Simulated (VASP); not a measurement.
# GaIr (P4/mmm) in VASP: notebook, part 2 of 2

VASP 6.6.1.

### 3 Single point, r2SCAN (strain -0.030 along x and y, +0.015 along z)

POSCAR reads:

```
GaIr
1.0
    2.9138800000      0.0000000000      0.0000000000
    0.0000000000      2.9138800000      0.0000000000
    0.0000000000      0.0000000000      3.0490600000
Ga Ir
1 1
Direct
    0.0000000000      0.0000000000      0.0000000000
    0.5000000000      0.5000000000      0.5000000000
```

INCAR.step1 reads:

```
ALGO = Normal
EDIFF = 1E-4
ENCUT = 520
GGA = PE
ISMEAR = 0
LASPH = True
LCHARG = False
LREAL = False
LWAVE = True
NBANDS = 18
NELM = 100
PREC = Accurate
SIGMA = 0.15
```

INCAR.step2 reads:

```
ALGO = Normal
EDIFF = 1E-6
ENCUT = 520
ISIF = 2
ISMEAR = 0
ISTART = 1
LASPH = True
LCHARG = True
LELF = True
LMIXTAU = True
LREAL = False
LVHAR = True
LWAVE = False
METAGGA = R2SCAN
NBANDS = 18
NELM = 100
PREC = Accurate
SIGMA = 0.15
```

KPOINTS reads:

```
k-points
0
Gamma
  16 16 16
```

Potentials or basis: VASP PAW PBE potentials, release 64 (Ga_d, Ir).

The run is started by

```bash
cat potpaw_PBE.64/Ga_d/POTCAR potpaw_PBE.64/Ir/POTCAR > POTCAR
cp INCAR.step1 INCAR
mpirun -np 1 vasp_std > vasp.out
cp INCAR.step2 INCAR
mpirun -np 1 vasp_std > vasp.out
```

It took 14 min on 1 thread of Intel Xeon 8259CL, shared host; peak memory 0.29 GiB.

The run converged. Its results:

| Property | Result |
| --- | --- |
| Free energy | -64.5931 eV |
| Pressure | 21.1 GPa |
| Band gap on the k mesh | zero (bands 11 and 12 overlap by 1.08 eV) |

Stress tensor (GPa, compression positive):
```
21.45  0.00  0.00
 0.00 21.45  0.00
 0.00  0.00 20.25
```

Levels at points of the mesh, in eV from the Fermi level:
```
           k point  band 8  band 9  band 10  band 11  band 12  band 13  band 14  band 15
(0.00, 0.00, 0.00)   -5.72   -1.67    -1.67    -1.40     3.22     4.74     4.74    10.85
(0.50, 0.00, 0.00)   -5.32   -4.51    -3.89    -1.60     0.83     8.94    11.46    11.87
(0.50, 0.50, 0.00)   -3.67   -3.67    -3.21    -3.21     0.25     3.99     4.39     8.57
(0.00, 0.00, 0.50)   -5.55   -3.84    -3.84    -1.39    -0.15     9.28    12.39    12.39
(0.50, 0.00, 0.50)   -4.09   -3.78    -2.91    -2.70    -0.18     3.28     4.29     9.72
(0.50, 0.50, 0.50)   -7.50   -1.21    -0.12     0.33     3.67     3.76     3.76     7.49
```

Caveat: the cell differs from its parent crystal (strain -0.030 along x and y, +0.015 along z); the cell stands under pressure; the PAW data sets were made with another functional, which shifts forces and pressure a little; spin-orbit coupling is left out, which moves the levels of the heavy elements.

### 4 Single point, r2SCAN (strain -0.030 along x and y, +0.030 along z)

POSCAR: that of step 3 with these lines changed.

```diff
@@ -4,3 +4,3 @@
     0.0000000000      2.9138800000      0.0000000000
-    0.0000000000      0.0000000000      3.0490600000
+    0.0000000000      0.0000000000      3.0941200000
 Ga Ir
```

INCAR.step1 reads:

```
SYSTEM = GaIr
PREC = Accurate ; ENCUT = 520
ISMEAR = 0 ; SIGMA = 0.15
LREAL = .FALSE. ; LASPH = .TRUE.
NELM = 80 ; NBANDS = 18
GGA = PE ; ALGO = Normal
EDIFF = 1E-4 ; LWAVE = .TRUE.
LCHARG = .FALSE.
```

INCAR.step2 reads:

```
SYSTEM = GaIr
PREC = Accurate ; ENCUT = 520
EDIFF = 1E-6 ; ISMEAR = 0
SIGMA = 0.15 ; LREAL = .FALSE.
LASPH = .TRUE. ; NELM = 80
ALGO = Normal ; ISIF = 2
LWAVE = .FALSE. ; LCHARG = .FALSE.
METAGGA = R2SCAN ; LMIXTAU = .TRUE.
NBANDS = 18 ; ISTART = 1
```

KPOINTS reads:

```
Automatic mesh
0
G
  16 16 16
  0 0 0
```

Potentials or basis: VASP PAW PBE potentials, release 64 (Ga_d, Ir).

The run is started by

```bash
cat potpaw_PBE.64/Ga_d/POTCAR potpaw_PBE.64/Ir/POTCAR > POTCAR
cp INCAR.step1 INCAR
mpirun -np 1 vasp_std > vasp.out
cp INCAR.step2 INCAR
mpirun -np 1 vasp_std > vasp.out
```

OUTCAR:

```text
SYSTEM = GaIr
   PREC = Accurate
   ENCUT = 520
   EDIFF = 1E-6
   ISMEAR = 0
   LREAL = .FALSE.
   LASPH = .TRUE.
   NELM = 80
   ISIF = 2
   METAGGA = R2SCAN
   ISTART = 1

 ion  position               nearest neighbor table
   1  0.000  0.000  0.000-   2 2.58   2 2.58   2 2.58   2 2.58   2 2.58   2 2.58   2 2.58   2 2.58

   2  0.500  0.500  0.500-   1 2.58   1 2.58   1 2.58   1 2.58   1 2.58   1 2.58   1 2.58   1 2.58

  LATTYP: Found a simple tetragonal cell.
 ALAT       =     2.9138800000
 C/A-ratio  =     1.0618556701

  Lattice vectors:

 A1 = (   2.9138800000,   0.0000000000,   0.0000000000)
[... 674 lines left out ...]
      5      -5.5332      2.00000
      6       1.6394      2.00000
[... 10 lines left out ...]
     17      22.3681      0.00000
     18      26.0123      0.00000

 [... further k-points ...]
[... 5 lines left out ...]
  --------------------------------------------------------------------------------------
  -------------------------------------------------------------------------------------
  Total        2.7546658      2.7546658      2.4821565      0.0000000     -0.0000000      0.0000000
  in kB      167.9960291    167.9960291    151.3767833      0.0000000     -0.0000000      0.0000000
  external PRESSURE =     162.4562805 kB  Pullay stress =       0.0000000 kB

 VOLUME and BASIS-vectors are now :
 -----------------------------------------------------------------------------
  energy-cutoff  :      520.00
  volume of cell :       26.27
      direct lattice vectors                 reciprocal lattice vectors
     2.913880000  0.000000000  0.000000000     0.343185032  0.000000000  0.000000000
     0.000000000  2.913880000  0.000000000     0.000000000  0.343185032  0.000000000
     0.000000000  0.000000000  3.094120000     0.000000000  0.000000000  0.323193671

 POSITION                                       TOTAL-FORCE (eV/Angst)
 -----------------------------------------------------------------------------------
      0.00000      0.00000      0.00000         0.000000      0.000000      0.000000
      1.45694      1.45694      1.54706         0.000000      0.000000      0.000000
 -----------------------------------------------------------------------------------
    total drift:                                0.000000      0.000000     -0.000000

  FREE ENERGIE OF THE ION-ELECTRON SYSTEM (eV)
  ---------------------------------------------------
  free  energy   TOTEN  =       -64.6352378067 eV

  energy  without entropy=      -64.6272343159  energy(sigma->0) =      -64.63123606
```

Run time: 15 min. Hardware: 1 thread of Intel Xeon 8259CL, shared host; peak memory 0.29 GiB.

What came out:

```yaml
Free_energy: -64.6352 eV
Pressure: 16.2 GPa
Band_gap_on_the_k_mesh: zero (bands 11 and 12 overlap by 1.23 eV)
```

Stress tensor (GPa, compression positive):
```
16.80  0.00  0.00
 0.00 16.80  0.00
 0.00  0.00 15.14
```

Caveat: the cell differs from its parent crystal (strain -0.030 along x and y, +0.030 along z); the cell stands under pressure; the PAW data sets were made with another functional, which shifts forces and pressure a little; spin-orbit coupling is left out, which moves the levels of the heavy elements.

### 5 Single point, r2SCAN (strain +0.000 along x and y, -0.030 along z)

POSCAR reads:

```
GaIr
1.0
    3.0040000000      0.0000000000      0.0000000000
    0.0000000000      3.0040000000      0.0000000000
    0.0000000000      0.0000000000      2.9138800000
Ga Ir
1 1
Direct
    0.0000000000      0.0000000000      0.0000000000
    0.5000000000      0.5000000000      0.5000000000
```

INCAR.step1 reads:

```
PREC     = Accurate       # precision mode
ENCUT    = 520            # plane-wave cutoff, eV
ISMEAR   = 0              # smearing method
SIGMA    = 0.15           # smearing width, eV
LREAL    = False          # projectors in reciprocal space
LASPH    = True           # aspherical terms in the spheres
NELM     = 80             # most SCF steps
NBANDS   = 18             # bands
GGA      = PE             # functional
ALGO     = Normal         # electronic algorithm
EDIFF    = 1E-4           # SCF threshold, eV
LWAVE    = True           # write WAVECAR
LCHARG   = False          # write CHGCAR
```

INCAR.step2 reads:

```
PREC     = Accurate       # precision mode
ENCUT    = 520            # plane-wave cutoff, eV
EDIFF    = 1E-6           # SCF threshold, eV
ISMEAR   = 0              # smearing method
SIGMA    = 0.15           # smearing width, eV
LREAL    = False          # projectors in reciprocal space
LASPH    = True           # aspherical terms in the spheres
NELM     = 80             # most SCF steps
ALGO     = Normal         # electronic algorithm
ISIF     = 2              # what is computed and relaxed
LWAVE    = False          # write WAVECAR
LCHARG   = False          # write CHGCAR
METAGGA  = R2SCAN         # meta-GGA
LMIXTAU  = True         
NBANDS   = 18             # bands
ISTART   = 1
```

KPOINTS reads:

```
regular mesh
0
Gamma
  16 16 16
```

The run is started by

```bash
cat potpaw_PBE.64/Ga_d/POTCAR potpaw_PBE.64/Ir/POTCAR > POTCAR
cp INCAR.step1 INCAR
mpirun -np 1 vasp_std > vasp.out
cp INCAR.step2 INCAR
mpirun -np 1 vasp_std > vasp.out
```

Wall time 16 min (1 thread of Intel Xeon 8259CL, shared host); peak memory 0.29 GiB.

It converged, with:

| Quantity | Value |
| --- | --- |
| Free energy | -64.6335 eV |
| Pressure | 15.9 GPa |
| Band gap on the k mesh | zero (bands 11 and 12 overlap by 1.00 eV) |

Stress tensor (GPa, compression positive):
```
14.01  0.00  0.00
 0.00 14.01  0.00
 0.00  0.00 19.58
```

Levels at points of the mesh, in eV from the Fermi level:
```tsv
k point	band 9	band 10	band 11	band 12	band 13	band 14
(0.00, 0.00, 0.00)	-1.87	-1.66	-1.66	3.71	3.71	4.75
(0.50, 0.00, 0.00)	-4.30	-3.87	-1.62	0.09	8.97	11.72
(0.50, 0.50, 0.00)	-4.04	-2.86	-2.86	-0.35	2.86	3.99
(0.00, 0.00, 0.50)	-4.31	-4.31	-1.80	0.76	8.91	11.88
(0.50, 0.00, 0.50)	-3.75	-3.21	-3.08	-0.12	3.42	4.07
(0.50, 0.50, 0.50)	-1.40	-0.21	0.07	3.51	3.51	3.60
```

Caveat: the cell differs from its parent crystal (strain +0.000 along x and y, -0.030 along z); the stress differs along the axes, from 14 to 20 GPa; the PAW data sets were made with another functional, which shifts forces and pressure a little; spin-orbit coupling is left out, which moves the levels of the heavy elements.

### 6 Summary

| cell | gap on the mesh (eV) | pressure (GPa) |
| --- | --- | --- |
| a = 2.959, b = 2.959, c = 2.914 Å, 2 atoms | none | 26.1 |
| a = 2.914, b = 2.914, c = 3.049 Å, 2 atoms | none | 21.1 |
| a = 2.914, b = 2.914, c = 3.094 Å, 2 atoms | none | 16.2 |
| a = 3.004, b = 3.004, c = 2.914 Å, 2 atoms | none | 15.9 |

Alike in all rows: task single point; level r2SCAN; potentials or basis VASP PAW PBE potentials, release 64 (Ga_d, Ir); no spin polarisation; k mesh 16 × 16 × 16; cutoff (eV) 520; smearing gaussian 0.15 eV.

Caveats: the PAW data sets were made with another functional, which shifts forces and pressure a little; spin-orbit coupling is left out, which moves the levels of the heavy elements; the cell stands under pressure (at least some runs); the stress differs along the axes, from 14 to 20 GPa (at least some runs).

Total energies depend on the potentials used, so only differences within one code and one set of settings carry meaning.
